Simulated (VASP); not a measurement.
# HfRh3 (Pm-3m) in VASP: a series of runs

HfRh3 is run at these levels: r2SCAN; tasks: single point.

Everything below comes from runs of VASP 6.6.1. Logs are shortened: lines on timing, memory, paths and dates and some standing lists are left out, and cuts for length are marked.

### Step 1. The cell of the first run

The structure is cubic, space group Pm-3m (No. 221). Conventional cell: a = 4.006 Å, b = 4.006 Å, c = 4.006 Å, α = 90.00°, β = 90.00°, γ = 90.00°. Hf (site symmetry m-3m) has 12 Rh at 2.83 Å within 3.7 Å. Within 3.7 Å of Rh (site symmetry 4/mmm) lie 4 Hf at 2.83 Å and 8 Rh at 2.83 Å.

### Step 2. Single point, r2SCAN

Input file POSCAR:

```
HfRh3
1.0
    4.0064276462      0.0000000000      0.0000000000
    0.0000000000      4.0064276462      0.0000000000
    0.0000000000      0.0000000000      4.0064276462
Hf Rh
1 3
Direct
    0.0000000000      0.0000000000      0.0000000000
    0.0000000000      0.5000000000      0.5000000000
    0.5000000000      0.0000000000      0.5000000000
    0.5000000000      0.5000000000      0.0000000000
```

Input file INCAR.step1:

```
ALGO = Normal
EDIFF = 1E-4
ENCUT = 520
GGA = PE
ISMEAR = -1
LASPH = True
LCHARG = False
LREAL = False
LWAVE = True
NBANDS = 36
NELM = 100
PREC = Accurate
SIGMA = 0.05
```

Input file INCAR.step2:

```
ALGO = Normal
EDIFF = 1E-6
ENCUT = 520
ISIF = 2
ISMEAR = -1
ISTART = 1
LASPH = True
LCHARG = False
LMIXTAU = True
LREAL = False
LWAVE = False
METAGGA = R2SCAN
NBANDS = 36
NELM = 100
PREC = Accurate
SIGMA = 0.05
```

Input file KPOINTS:

```
k-points
0
Gamma
  6 6 6
```

Potentials or basis: VASP PAW PBE potentials, release 64 (Hf_pv, Rh_pv).

Launch:

```bash
$ cat potpaw_PBE.64/Hf_pv/POTCAR potpaw_PBE.64/Rh_pv/POTCAR > POTCAR
$ cp INCAR.step1 INCAR
$ mpirun -np 1 vasp_std > vasp.out
$ cp INCAR.step2 INCAR
$ mpirun -np 1 vasp_std > vasp.out
```

OUTCAR:

```text
EDIFF = 1E-6
   ENCUT = 520
   ISIF = 2
   ISMEAR = -1
   ISTART = 1
   LASPH = True
   LREAL = False
   METAGGA = R2SCAN
   NELM = 100
   PREC = Accurate

 ion  position               nearest neighbor table
   1  0.000  0.000  0.000-   2 2.83   3 2.83   4 2.83   2 2.83   3 2.83   2 2.83   4 2.83   2 2.83
                             3 2.83   4 2.83   3 2.83   4 2.83
   2  0.000  0.500  0.500-   1 2.83   3 2.83   4 2.83   1 2.83   4 2.83   1 2.83   3 2.83   1 2.83
                             3 2.83   4 2.83   4 2.83   3 2.83
   3  0.500  0.000  0.500-   1 2.83   2 2.83   4 2.83   1 2.83   4 2.83   2 2.83   4 2.83   4 2.83
                             1 2.83   2 2.83   1 2.83   2 2.83
   4  0.500  0.500  0.000-   1 2.83   2 2.83   3 2.83   2 2.83   3 2.83   1 2.83   3 2.83   3 2.83
                             1 2.83   2 2.83   2 2.83   1 2.83

  LATTYP: Found a simple cubic cell.
 ALAT       =     4.0064276462

  Lattice vectors:

 A1 = (   4.0064276462,   0.0000000000,   0.0000000000)
 A2 = (   0.0000000000,   4.0064276462,   0.0000000000)
 A3 = (   0.0000000000,   0.0000000000,   4.0064276462)

Analysis of symmetry for initial positions (statically):
=====================================================================
 Subroutine PRICEL returns:
 Original cell was already a primitive cell.

 Routine SETGRP: Setting up the symmetry group for a
 simple cubic supercell.

 Subroutine GETGRP returns: Found 48 space group operations
 (whereof 48 operations were pure point group operations)
 out of a pool of 48 trial point group operations.

The static configuration has the point symmetry O_h .

Analysis of symmetry for dynamics (positions and initial velocities):
=====================================================================
 Subroutine PRICEL returns:
 Original cell was already a primitive cell.

 Routine SETGRP: Setting up the symmetry group for a
 simple cubic supercell.

 Subroutine GETGRP returns: Found 48 space group operations
 (whereof 48 operations were pure point group operations)
 out of a pool of 48 trial point group operations.

The dynamic configuration has the point symmetry O_h .

 Subroutine INISYM returns: Found 48 space group operations
 (whereof 48 operations are pure point group operations),
 and found     1 'primitive' translations

----------------------------------------------------------------------------------------
[... 90 lines left out ...]
   ENCUT  =  520.0 eV  38.22 Ry    6.18 a.u.   7.45  7.45  7.45*2*pi/ulx,y,z
   NELM   =    100;   NELMIN=  2; NELMDL=  0     # of ELM steps
   EDIFF  = 0.1E-05   stopping-criterion for ELM
   LREAL  =      F    real-space projection
   EDIFFG = 0.1E-04   stopping-criterion for IOM
   NSW    =      0    number of steps for IOM
   IBRION =     -1    ionic relax: 0-MD 1-quasi-New 2-CG
   NFREE  =      0    steps in history (QN), initial steepest desc. (CG)
   ISIF   =      2    stress and relaxation
   ISYM   =      2    0-nonsym 1-usesym 2-fastsym
   POTIM  = 0.5000    time-step for ionic-motion
   TEBEG  =    0.0;   TEEND  =   0.0 temperature during run
   PSTRESS=    0.0 pullay stress
   NELECT =      55.0000    total number of electrons
   NUPDOWN=      -1.0000    fix difference up-down
   EMIN   =  10.00;   EMAX   =-10.00  energy-range for DOS
   EFERMI =   0.00;   METHOD = LEGACY
   ISMEAR =    -1;   SIGMA  =   0.05  broadening in eV -4-tet -1-fermi 0-gaus
   EFERMI_NEDOS =   21; number of points for ismear=-14 and -15
   IALGO  =     38    algorithm
   IMIX   =      4    mixing-type and parameters
     AMIX     =   0.40;   BMIX     =  1.00
     AMIX_MAG =   1.60;   BMIX_MAG =  1.00
  volume/ion in A,a.u.               =      16.08       108.49
  Fermi-wavevector in a.u.,A,eV,Ry     =   1.553955  2.936549 32.855022  2.414776
  Thomas-Fermi vector in A             =   2.658111
   LORBIT       =      0    0 simple, 1 ext, 2 COOP (PROOUT), +10 PAW based schemes
   METAGGA = R2SCAN    functional components
   LHFCALC =     F    Hartree Fock is set to
   AEXX    =    0.0000 exact exchange contribution
   IVDW    =     0    specifies the selected vdW correction
   LEPSILON=     F    determine dielectric tensor
   LRPA    =     F    only Hartree local field effects (RPA)
 non-spin polarized calculation
  energy-cutoff  :      520.00
  volume of cell :       64.31
 maximum number of plane-waves:      1755
 NGX is ok and might be reduce to    30
   NGX = 15   NGY = 15   NGZ = 15

 number of electron      54.9999981 magnetization

 Free energy of the ion-electron system (eV)
  ---------------------------------------------------
  ext. energy  EPLUGINS =         0.00000000
  ---------------------------------------------------
  free energy    TOTEN  =      -120.56804495 eV

  energy without entropy =     -120.53409374  energy(sigma->0) =     -120.55106935

 E-fermi :   8.6083     XC(G=0): -14.0812

 val. band max:        8.5981559622   @ k =   0.3333   0.3333   0.0000
 cond. band min:       8.6507131874   @ k =   0.3333   0.1667   0.1667
 fundamental gap:      0.0525572252
 Fermi energy:         8.6083016702

 k-point     1 :       0.0000    0.0000    0.0000
  band No.  band energies     occupation
      1     -38.9768      2.00000
      2     -38.9768      2.00000
      3     -38.9768      2.00000
      4     -38.7984      2.00000
      5     -38.7984      2.00000
      6     -38.7984      2.00000
[... 769 lines left out ...]
     35      13.7269      0.00000
     36      13.7269      0.00000

------------------------ aborting loop because EDIFF is reached ----------------------------------------

  FORCE on cell =-STRESS in cart. coord.  units (eV):
  Direction    XX          YY          ZZ          XY          YZ          ZX
  --------------------------------------------------------------------------------------
  -------------------------------------------------------------------------------------
  Total       -5.7388285     -5.7388285     -5.7388285      0.0000000     -0.0000000      0.0000000
  in kB     -142.9755964   -142.9755964   -142.9755964      0.0000000     -0.0000000      0.0000000
  external PRESSURE =    -142.9755964 kB  Pullay stress =       0.0000000 kB

 VOLUME and BASIS-vectors are now :
 -----------------------------------------------------------------------------
  energy-cutoff  :      520.00
  volume of cell :       64.31
      direct lattice vectors                 reciprocal lattice vectors
     4.006427646  0.000000000  0.000000000     0.249598917  0.000000000  0.000000000
     0.000000000  4.006427646  0.000000000     0.000000000  0.249598917  0.000000000
     0.000000000  0.000000000  4.006427646     0.000000000  0.000000000  0.249598917

 POSITION                                       TOTAL-FORCE (eV/Angst)
 -----------------------------------------------------------------------------------
      0.00000      0.00000      0.00000         0.000000      0.000000      0.000000
      0.00000      2.00321      2.00321         0.000000      0.000000      0.000000
      2.00321      0.00000      2.00321         0.000000      0.000000      0.000000
      2.00321      2.00321      0.00000         0.000000      0.000000      0.000000
 -----------------------------------------------------------------------------------
    total drift:                                0.000000      0.000000     -0.000000

  FREE ENERGIE OF THE ION-ELECTRON SYSTEM (eV)
  ---------------------------------------------------
  free  energy   TOTEN  =      -120.5680449525 eV

  energy  without entropy=     -120.5340937401  energy(sigma->0) =     -120.55106935
```

OUTCAR.step1:

```text
EDIFF = 1E-4
   ENCUT = 520
   GGA = PE
   ISMEAR = -1
   LASPH = True
   LREAL = False
[... 1004 lines left out ...]
      0.00000      2.00321      2.00321         0.000000      0.000000      0.000000
      2.00321      0.00000      2.00321         0.000000      0.000000      0.000000
      2.00321      2.00321      0.00000         0.000000      0.000000      0.000000
 -----------------------------------------------------------------------------------
    total drift:                                0.000000      0.000000     -0.000000

  FREE ENERGIE OF THE ION-ELECTRON SYSTEM (eV)
  ---------------------------------------------------
  free  energy   TOTEN  =       -34.5822076544 eV

  energy  without entropy=      -34.5466699004  energy(sigma->0) =      -34.56443878
```

OSZICAR.step1:

```text
N       E                     dE             d eps       ncg     rms          rms(c)
DAV:   1     0.599767364127E+03    0.59977E+03   -0.33123E+04  1448   0.166E+03
DAV:   2    -0.141220501490E+02   -0.61389E+03   -0.59979E+03  1512   0.515E+02
DAV:   3    -0.360612318544E+02   -0.21939E+02   -0.21354E+02  1620   0.988E+01
DAV:   4    -0.363516268715E+02   -0.29040E+00   -0.28964E+00  1524   0.112E+01
DAV:   5    -0.363555310720E+02   -0.39042E-02   -0.39040E-02  1596   0.132E+00    0.562E+01
DAV:   6    -0.350198907654E+02    0.13356E+01   -0.58888E+00  1452   0.164E+01    0.257E+01
DAV:   7    -0.351762266024E+02   -0.15634E+00   -0.43055E+00  1536   0.104E+01    0.225E+01
DAV:   8    -0.345901851187E+02    0.58604E+00   -0.20914E+00  1584   0.897E+00    0.404E+00
DAV:   9    -0.345831427932E+02    0.70423E-02   -0.72722E-02  1532   0.179E+00    0.226E+00
DAV:  10    -0.345821744118E+02    0.96838E-03   -0.33057E-03  1340   0.278E-01    0.256E-01
DAV:  11    -0.345822076544E+02   -0.33243E-04   -0.44007E-04  1288   0.113E-01
   1 F= -.34582208E+02 E0= -.34564439E+02  d E =-.355378E-01
```

Run time: 90 s. Hardware: 1 thread of Intel Xeon 6975P-C (Granite Rapids), shared host; peak memory 0.19 GiB.

What came out:

```yaml
Free_energy: -120.5680 eV
Pressure: -14.3 GPa
Band_gap_on_the_k_mesh: zero (an odd number of electrons rules out a gap without spin polarisation)
```

Caveat: the cell stands under tension; the PAW data sets were made with another functional, which shifts forces and pressure a little; spin-orbit coupling is left out, which moves the levels of the heavy elements.

### Step 3. Single point, r2SCAN

This run uses another cell than the first one, of 16.45 Å³/atom.

Input file POSCAR:

```
HfRh3
1.0
    4.0372475315      0.0000000000      0.0000000000
    0.0000000000      4.0372475315      0.0000000000
    0.0000000000      0.0000000000      4.0372475315
Hf Rh
1 3
Direct
    0.0000000000      0.0000000000      0.0000000000
    0.0000000000      0.5000000000      0.5000000000
    0.5000000000      0.0000000000      0.5000000000
    0.5000000000      0.5000000000      0.0000000000
```

Input file INCAR.step1:

```
SYSTEM = HfRh3
PREC = Accurate
ENCUT = 520
ISMEAR = -1
SIGMA = 0.05
LREAL = .False.
LASPH = .True.
NELM = 80
NBANDS = 36
GGA = PE
ALGO = Normal
EDIFF = 1E-4
LWAVE = .True.
LCHARG = .False.
```

Input file INCAR.step2:

```
SYSTEM = HfRh3
PREC = Accurate
ENCUT = 520
EDIFF = 1E-6
ISMEAR = -1
SIGMA = 0.05
LREAL = .False.
LASPH = .True.
NELM = 80
ALGO = Normal
ISIF = 2
LWAVE = .False.
LCHARG = .True.
METAGGA = R2SCAN
LMIXTAU = .True.
LELF = .True.
LVHAR = .True.
NBANDS = 36
ISTART = 1
```

Input file KPOINTS:

```
Automatic mesh
0
Gamma
  6 6 6
  0 0 0
```

Potentials or basis: VASP PAW PBE potentials, release 64 (Hf_pv, Rh_pv).

Launch:

```bash
$ cat potpaw_PBE.64/Hf_pv/POTCAR potpaw_PBE.64/Rh_pv/POTCAR > POTCAR
$ cp INCAR.step1 INCAR
$ mpirun -np 1 vasp_std > vasp.out
$ cp INCAR.step2 INCAR
$ mpirun -np 1 vasp_std > vasp.out
```

OUTCAR:

```text
SYSTEM = HfRh3
   PREC = Accurate
   ENCUT = 520
   EDIFF = 1E-6
   ISMEAR = -1
   LREAL = .False.
   LASPH = .True.
   NELM = 80
   ISIF = 2
   METAGGA = R2SCAN
   ISTART = 1

 ion  position               nearest neighbor table
   1  0.000  0.000  0.000-   2 2.85   3 2.85   4 2.85   2 2.85   3 2.85   2 2.85   4 2.85   2 2.85
                             3 2.85   4 2.85   3 2.85   4 2.85
   2  0.000  0.500  0.500-   1 2.85   3 2.85   4 2.85   1 2.85   4 2.85   1 2.85   3 2.85   1 2.85
[... 978 lines left out ...]
  --------------------------------------------------------------------------------------
  -------------------------------------------------------------------------------------
  Total       -7.3785809     -7.3785809     -7.3785809      0.0000000     -0.0000000      0.0000000
  in kB     -179.6500301   -179.6500301   -179.6500301      0.0000000     -0.0000000      0.0000000
  external PRESSURE =    -179.6500301 kB  Pullay stress =       0.0000000 kB

 VOLUME and BASIS-vectors are now :
 -----------------------------------------------------------------------------
  energy-cutoff  :      520.00
  volume of cell :       65.80
      direct lattice vectors                 reciprocal lattice vectors
     4.037247532  0.000000000  0.000000000     0.247693507  0.000000000  0.000000000
     0.000000000  4.037247532  0.000000000     0.000000000  0.247693507  0.000000000
     0.000000000  0.000000000  4.037247532     0.000000000  0.000000000  0.247693507

 POSITION                                       TOTAL-FORCE (eV/Angst)
 -----------------------------------------------------------------------------------
      0.00000      0.00000      0.00000         0.000000      0.000000      0.000000
      0.00000      2.01862      2.01862         0.000000      0.000000      0.000000
      2.01862      0.00000      2.01862         0.000000      0.000000      0.000000
      2.01862      2.01862      0.00000         0.000000      0.000000      0.000000
 -----------------------------------------------------------------------------------
    total drift:                                0.000000      0.000000     -0.000000

  FREE ENERGIE OF THE ION-ELECTRON SYSTEM (eV)
  ---------------------------------------------------
  free  energy   TOTEN  =      -120.4176521985 eV

  energy  without entropy=     -120.3827882574  energy(sigma->0) =     -120.40022023
```

Run time: 75 s. Hardware: 1 thread of Intel Xeon 6975P-C (Granite Rapids), shared host; peak memory 0.19 GiB.

Results:

| Property | Result |
| --- | --- |
| Free energy | -120.4177 eV |
| Pressure | -18.0 GPa |
| Band gap on the k mesh | zero (an odd number of electrons rules out a gap without spin polarisation) |

Caveat: the cell stands under tension; the PAW data sets were made with another functional, which shifts forces and pressure a little; spin-orbit coupling is left out, which moves the levels of the heavy elements.

The gap in the log of VASP goes by the Fermi energy; the results here count the filled bands.